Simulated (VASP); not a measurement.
# MnSb (P6_3/mmc) in VASP: single point with PBEsol

Aim: the single point of MnSb with PBEsol.

Program: VASP 6.6.1. These are calculated values, not measurements. Logs are shortened: lines on timing, memory, paths and dates and some standing lists are left out, and cuts for length are marked.

## Step 1: The cell of the first run

It takes space group P6_3/mmc (No. 194, hexagonal). The conventional cell has a = 3.989 Å, b = 3.989 Å, c = 5.447 Å, α = 90.00°, β = 90.00°, γ = 120.00°. Within 3.5 Å of Mn (site symmetry -3m) lie 6 Sb at 2.68 Å and 2 Mn at 2.72 Å. Sb (site symmetry -6m2) has 6 Mn at 2.68 Å and 6 Sb at 3.57 Å within 3.6 Å.

## Step 2: Single point, PBEsol, collinear spin, ferromagnetic start

Contents of INCAR:

```
PREC = Accurate ; ENCUT = 520
EDIFF = 1E-7 ; ISMEAR = -1
SIGMA = 0.05 ; LREAL = F
LASPH = T ; NELM = 150
ALGO = Normal ; ISIF = 2
LWAVE = F ; LCHARG = F
ISPIN = 2 ; MAGMOM = 4 4 0 0
LORBIT = 11 ; LMAXMIX = 4
GGA = PS ; NBANDS = 30
```

Contents of KPOINTS:

```
Automatic mesh
0
Gamma
  11 11 7
```

Contents of POSCAR:

```
MnSb
1.0
    3.9894239082      0.0000000277      0.0000000000
   -1.9947119781      3.4549424371      0.0000000000
    0.0000000000      0.0000000000      5.4468881283
Mn Sb
2 2
Direct
    0.0000000000      0.0000000000      0.0000000000
    0.0000000000      0.0000000000      0.5000000000
    0.6666666667      0.3333333333      0.7500000000
    0.3333333333      0.6666666667      0.2500000000
```

Potentials or basis: VASP PAW PBE potentials, release 64 (Mn_pv, Sb).

Run with:

```console
cat potpaw_PBE.64/Mn_pv/POTCAR potpaw_PBE.64/Sb/POTCAR > POTCAR
mpirun -np 1 vasp_std > vasp.out
```

OUTCAR:

```text
PREC = Accurate
   ENCUT = 520
   EDIFF = 1E-7
   ISMEAR = -1
   LREAL = F
   LASPH = T
   NELM = 150
   ISIF = 2
   ISPIN = 2
   LORBIT = 11
   GGA = PS

 ion  position               nearest neighbor table
   1  0.000  0.000  0.000-   3 2.68   4 2.68   4 2.68   3 2.68   3 2.68   4 2.68   2 2.72   2 2.72

   2  0.000  0.000  0.500-   3 2.68   4 2.68   4 2.68   3 2.68   3 2.68   4 2.68   1 2.72   1 2.72

   3  0.667  0.333  0.750-   1 2.68   2 2.68   1 2.68   2 2.68   1 2.68   2 2.68   4 3.57   4 3.57
                             4 3.57   4 3.57   4 3.57   4 3.57
   4  0.333  0.667  0.250-   1 2.68   2 2.68   1 2.68   2 2.68   1 2.68   2 2.68   3 3.57   3 3.57
                             3 3.57   3 3.57   3 3.57   3 3.57

  LATTYP: Found a hexagonal cell.
 ALAT       =     3.9894239082
 C/A-ratio  =     1.3653320012

  Lattice vectors:

 A1 = (   3.9894239082,   0.0000000277,   0.0000000000)
 A2 = (  -1.9947119781,   3.4549424371,   0.0000000000)
 A3 = (   0.0000000000,   0.0000000000,   5.4468881283)

Analysis of symmetry for initial positions (statically):
=====================================================================
 Subroutine PRICEL returns:
 Original cell was already a primitive cell.

 Routine SETGRP: Setting up the symmetry group for a
 hexagonal supercell.

 Subroutine GETGRP returns: Found 24 space group operations
 (whereof 12 operations were pure point group operations)
 out of a pool of 24 trial point group operations.

The static configuration has the point symmetry D_3d.
 The point group associated with its full space group is D_6h.

Analysis of symmetry for dynamics (positions and initial velocities):
=====================================================================
 Subroutine PRICEL returns:
 Original cell was already a primitive cell.

 Routine SETGRP: Setting up the symmetry group for a
 hexagonal supercell.

 Subroutine GETGRP returns: Found 24 space group operations
 (whereof 12 operations were pure point group operations)
 out of a pool of 24 trial point group operations.

The dynamic configuration has the point symmetry D_3d.
 The point group associated with its full space group is D_6h.

Analysis of structural, dynamic, and magnetic symmetry:
=====================================================================
 Subroutine PRICEL returns:
 Original cell was already a primitive cell.

 Routine SETGRP: Setting up the symmetry group for a
 hexagonal supercell.

 Subroutine GETGRP returns: Found 24 space group operations
 (whereof 12 operations were pure point group operations)
 out of a pool of 24 trial point group operations.

The overall configuration has the point symmetry D_3d.
 The point group associated with its full space group is D_6h.

 Subroutine INISYM returns: Found 24 space group operations
 (whereof 12 operations are pure point group operations),
 and found     1 'primitive' translations

----------------------------------------------------------------------------------------

                                     Primitive cell

  volume of cell :      75.0757

  direct lattice vectors                    reciprocal lattice vectors
     3.989423908  0.000000028  0.000000000     0.250662757  0.144720213  0.000000000
    -1.994711978  3.454942437  0.000000000    -0.000000002  0.289440422  0.000000000
     0.000000000  0.000000000  5.446888128     0.000000000  0.000000000  0.183591066

  length of vectors
     3.989423908  3.989423908  5.446888128     0.289440422  0.289440422  0.183591066

  position of ions in fractional coordinates (direct lattice)
     0.000000000  0.000000000  0.000000000
     0.000000000  0.000000000  0.500000000
     0.666666667  0.333333333  0.750000000
     0.333333333  0.666666667  0.250000000

  ion indices of the primitive-cell ions
   primitive index   ion index
                 1           1
                 2           2
                 3           3
                 4           4

----------------------------------------------------------------------------------------

 KPOINTS: Automatic mesh

Automatic generation of k-mesh.
 Grid dimensions read from file:
 generate k-points for:   11   11    7

 Generating k-lattice:

  Cartesian coordinates                     Fractional coordinates (reciprocal lattice)
     0.022787523  0.013156383  0.000000000     0.090909091  0.000000000  0.000000000
    -0.000000000  0.026312766  0.000000000    -0.000000000  0.090909091  0.000000000
     0.000000000  0.000000000  0.026227295     0.000000000  0.000000000  0.142857143

  Length of vectors
     0.026312766  0.026312766  0.026227295

  Shift w.r.t. Gamma in fractional coordinates (k-lattice)
     0.000000000  0.000000000  0.000000000

 Subroutine IBZKPT returns following result:
 ===========================================

 Found     64 irreducible k-points:

 Following reciprocal coordinates:
            Coordinates               Weight
  0.000000  0.000000  0.000000      1.000000
  0.090909  0.000000  0.000000      6.000000
  0.181818  0.000000  0.000000      6.000000
  0.272727  0.000000  0.000000      6.000000
  0.363636  0.000000  0.000000      6.000000
  0.454545  0.000000  0.000000      6.000000
[... 16 lines left out ...]
  0.090909  0.090909  0.142857     12.000000
  0.181818  0.090909  0.142857     24.000000
 [... further k-points ...]
   k-points           NKPTS =     64   k-points in BZ     NKDIM =     64   number of bands    NBANDS=     30
   number of dos      NEDOS =    301   number of ions     NIONS =      4
   total plane-waves  NPLWV =  37800
   dimension x,y,z NGX =    30 NGY =   30 NGZ =   42
   dimension x,y,z NGXF=    60 NGYF=   60 NGZF=   84
   ions per type =               2   2
   NGX,Y,Z   is equivalent  to a cutoff of  12.50, 12.50, 12.82 a.u.
   NGXF,Y,Z  is equivalent  to a cutoff of  25.00, 25.00, 25.64 a.u.
 SYSTEM =  unknown system
   PREC   = accura    normal or accurate (medium, high low for compatibility)
   ISTART =      0    job   : 0-new  1-cont  2-samecut
   ICHARG =      2    charge: 1-file 2-atom 10-const
   ISPIN  =      2    spin polarized calculation?
   LNONCOLLINEAR =      F non collinear calculations
   LSORBIT =      F    spin-orbit coupling
   LASPH  =      T    aspherical Exc in radial PAW
   ENCUT  =  520.0 eV  38.22 Ry    6.18 a.u.   7.42  7.42 10.13*2*pi/ulx,y,z
   NELM   =    150;   NELMIN=  2; NELMDL= -5     # of ELM steps
   EDIFF  = 0.1E-06   stopping-criterion for ELM
   LREAL  =      F    real-space projection
   EDIFFG = 0.1E-05   stopping-criterion for IOM
   NSW    =      0    number of steps for IOM
   IBRION =     -1    ionic relax: 0-MD 1-quasi-New 2-CG
   NFREE  =      0    steps in history (QN), initial steepest desc. (CG)
   ISIF   =      2    stress and relaxation
   ISYM   =      2    0-nonsym 1-usesym 2-fastsym
   POTIM  = 0.5000    time-step for ionic-motion
   TEBEG  =    0.0;   TEEND  =   0.0 temperature during run
   PSTRESS=    0.0 pullay stress
   NELECT =      36.0000    total number of electrons
   NUPDOWN=      -1.0000    fix difference up-down
   EMIN   =  10.00;   EMAX   =-10.00  energy-range for DOS
   EFERMI =   0.00;   METHOD = LEGACY
   ISMEAR =    -1;   SIGMA  =   0.05  broadening in eV -4-tet -1-fermi 0-gaus
   EFERMI_NEDOS =   21; number of points for ismear=-14 and -15
   IALGO  =     38    algorithm
   IMIX   =      4    mixing-type and parameters
     AMIX     =   0.40;   BMIX     =  1.00
     AMIX_MAG =   1.60;   BMIX_MAG =  1.00
  volume/ion in A,a.u.               =      18.77       126.66
  Fermi-wavevector in a.u.,A,eV,Ry     =   1.281374  2.421445 22.339662  1.641919
  Thomas-Fermi vector in A             =   2.413747
   LORBIT       =     11    0 simple, 1 ext, 2 COOP (PROOUT), +10 PAW based schemes
   GGA     = PS    functional components
   LHFCALC =     F    Hartree Fock is set to
   AEXX    =    0.0000 exact exchange contribution
   IVDW    =     0    specifies the selected vdW correction
   LEPSILON=     F    determine dielectric tensor
   LRPA    =     F    only Hartree local field effects (RPA)
 spin polarized calculation
  energy-cutoff  :      520.00
  volume of cell :       75.08
 maximum number of plane-waves:      2055
 NGX is ok and might be reduce to    30
   NGX = 15   NGY = 15   NGZ = 21

 number of electron      35.9999974 magnetization       5.6695268

 Free energy of the ion-electron system (eV)
  ---------------------------------------------------
  ext. energy  EPLUGINS =         0.00000000
  ---------------------------------------------------
  free energy    TOTEN  =       -28.50134209 eV

  energy without entropy =      -28.47559770  energy(sigma->0) =      -28.48846989

 E-fermi :   9.1720     XC(G=0): -11.4085

 val. band max:        9.1666058136   @ k =   0.4545   0.0000   0.4286
 cond. band min:       9.1730542461   @ k =   0.4545   0.0909   0.0000
 fundamental gap:      0.0064484325
 Fermi energy:         9.1719642720

 spin component 1

 k-point     1 :       0.0000    0.0000    0.0000
  band No.  band energies     occupation
      1     -40.2832      1.00000
      2     -40.2832      1.00000
      3     -40.2675      1.00000
      4     -40.2675      1.00000
      5     -40.0443      1.00000
      6     -39.8877      1.00000
[... 781 lines left out ...]
     29      16.3771      0.00000
     30      17.6594      0.00000

 [... further k-points ...]

 spin component 2

 k-point     1 :       0.0000    0.0000    0.0000
  band No.  band energies     occupation
      1     -37.2461      1.00000
      2     -37.2461      1.00000
      3     -37.2281      1.00000
      4     -37.2276      1.00000
      5     -37.2276      1.00000
      6     -37.0495      1.00000
[... 781 lines left out ...]
     29      16.9031      0.00000
     30      18.0060      0.00000

 [... further k-points ...]

------------------------ aborting loop because EDIFF is reached ----------------------------------------

  FORCE on cell =-STRESS in cart. coord.  units (eV):
  Direction    XX          YY          ZZ          XY          YZ          ZX
  --------------------------------------------------------------------------------------
  -------------------------------------------------------------------------------------
  Total        0.0148147      0.0148147      0.0323234     -0.0000000     -0.0000000      0.0000000
  in kB        0.3161581      0.3161581      0.6898088     -0.0000000     -0.0000000      0.0000000
  external PRESSURE =       0.4407084 kB  Pullay stress =       0.0000000 kB

 VOLUME and BASIS-vectors are now :
 -----------------------------------------------------------------------------
  energy-cutoff  :      520.00
  volume of cell :       75.08
      direct lattice vectors                 reciprocal lattice vectors
     3.989423908  0.000000028  0.000000000     0.250662757  0.144720213  0.000000000
    -1.994711978  3.454942437  0.000000000    -0.000000002  0.289440422  0.000000000
     0.000000000  0.000000000  5.446888128     0.000000000  0.000000000  0.183591066

 POSITION                                       TOTAL-FORCE (eV/Angst)
 -----------------------------------------------------------------------------------
      0.00000      0.00000      0.00000         0.000000     -0.000000      0.000000
      0.00000      0.00000      2.72344         0.000000     -0.000000      0.000000
      1.99471      1.15165      4.08517         0.000000      0.000000      0.000000
     -0.00000      2.30329      1.36172        -0.000000     -0.000000     -0.000000
 -----------------------------------------------------------------------------------
    total drift:                                0.000000     -0.000000      0.000000

  FREE ENERGIE OF THE ION-ELECTRON SYSTEM (eV)
  ---------------------------------------------------
  free  energy   TOTEN  =       -28.5013420889 eV

  energy  without entropy=      -28.4755976984  energy(sigma->0) =      -28.48846989

 total charge

# of ion       s       p       d       tot
------------------------------------------
    1        0.301   6.266   5.141  11.708
    2        0.301   6.266   5.141  11.708
    3        1.122   1.317   0.063   2.501
    4        1.122   1.317   0.063   2.501
--------------------------------------------------
tot          2.847  15.165  10.407  28.419

 magnetization (x)

# of ion       s       p       d       tot
------------------------------------------
    1        0.028   0.028   2.809   2.864
    2        0.028   0.028   2.809   2.864
    3       -0.005  -0.111   0.006  -0.109
    4       -0.005  -0.111   0.006  -0.109
--------------------------------------------------
tot          0.045  -0.167   5.631   5.509
```

It took 2.7 min on 1 thread of Intel Xeon 6975P-C (Granite Rapids), shared host; peak memory 0.36 GiB.

Results:

```yaml
Free_energy: -28.5013 eV
Pressure: 0.0 GPa
Net_moment: 5.67 μB per cell
Site_moments: Mn +2.86; Sb -0.11 μB
Valence_electrons_inside_the_program's_atomic_spheres: Mn 11.71; Sb 2.50
```

Caveat: the PAW data sets were made with another functional, which shifts forces and pressure a little; spin-orbit coupling is left out, which moves the levels of the heavy elements; the run started ferromagnetic, and an antiferromagnetic order may lie lower in energy.
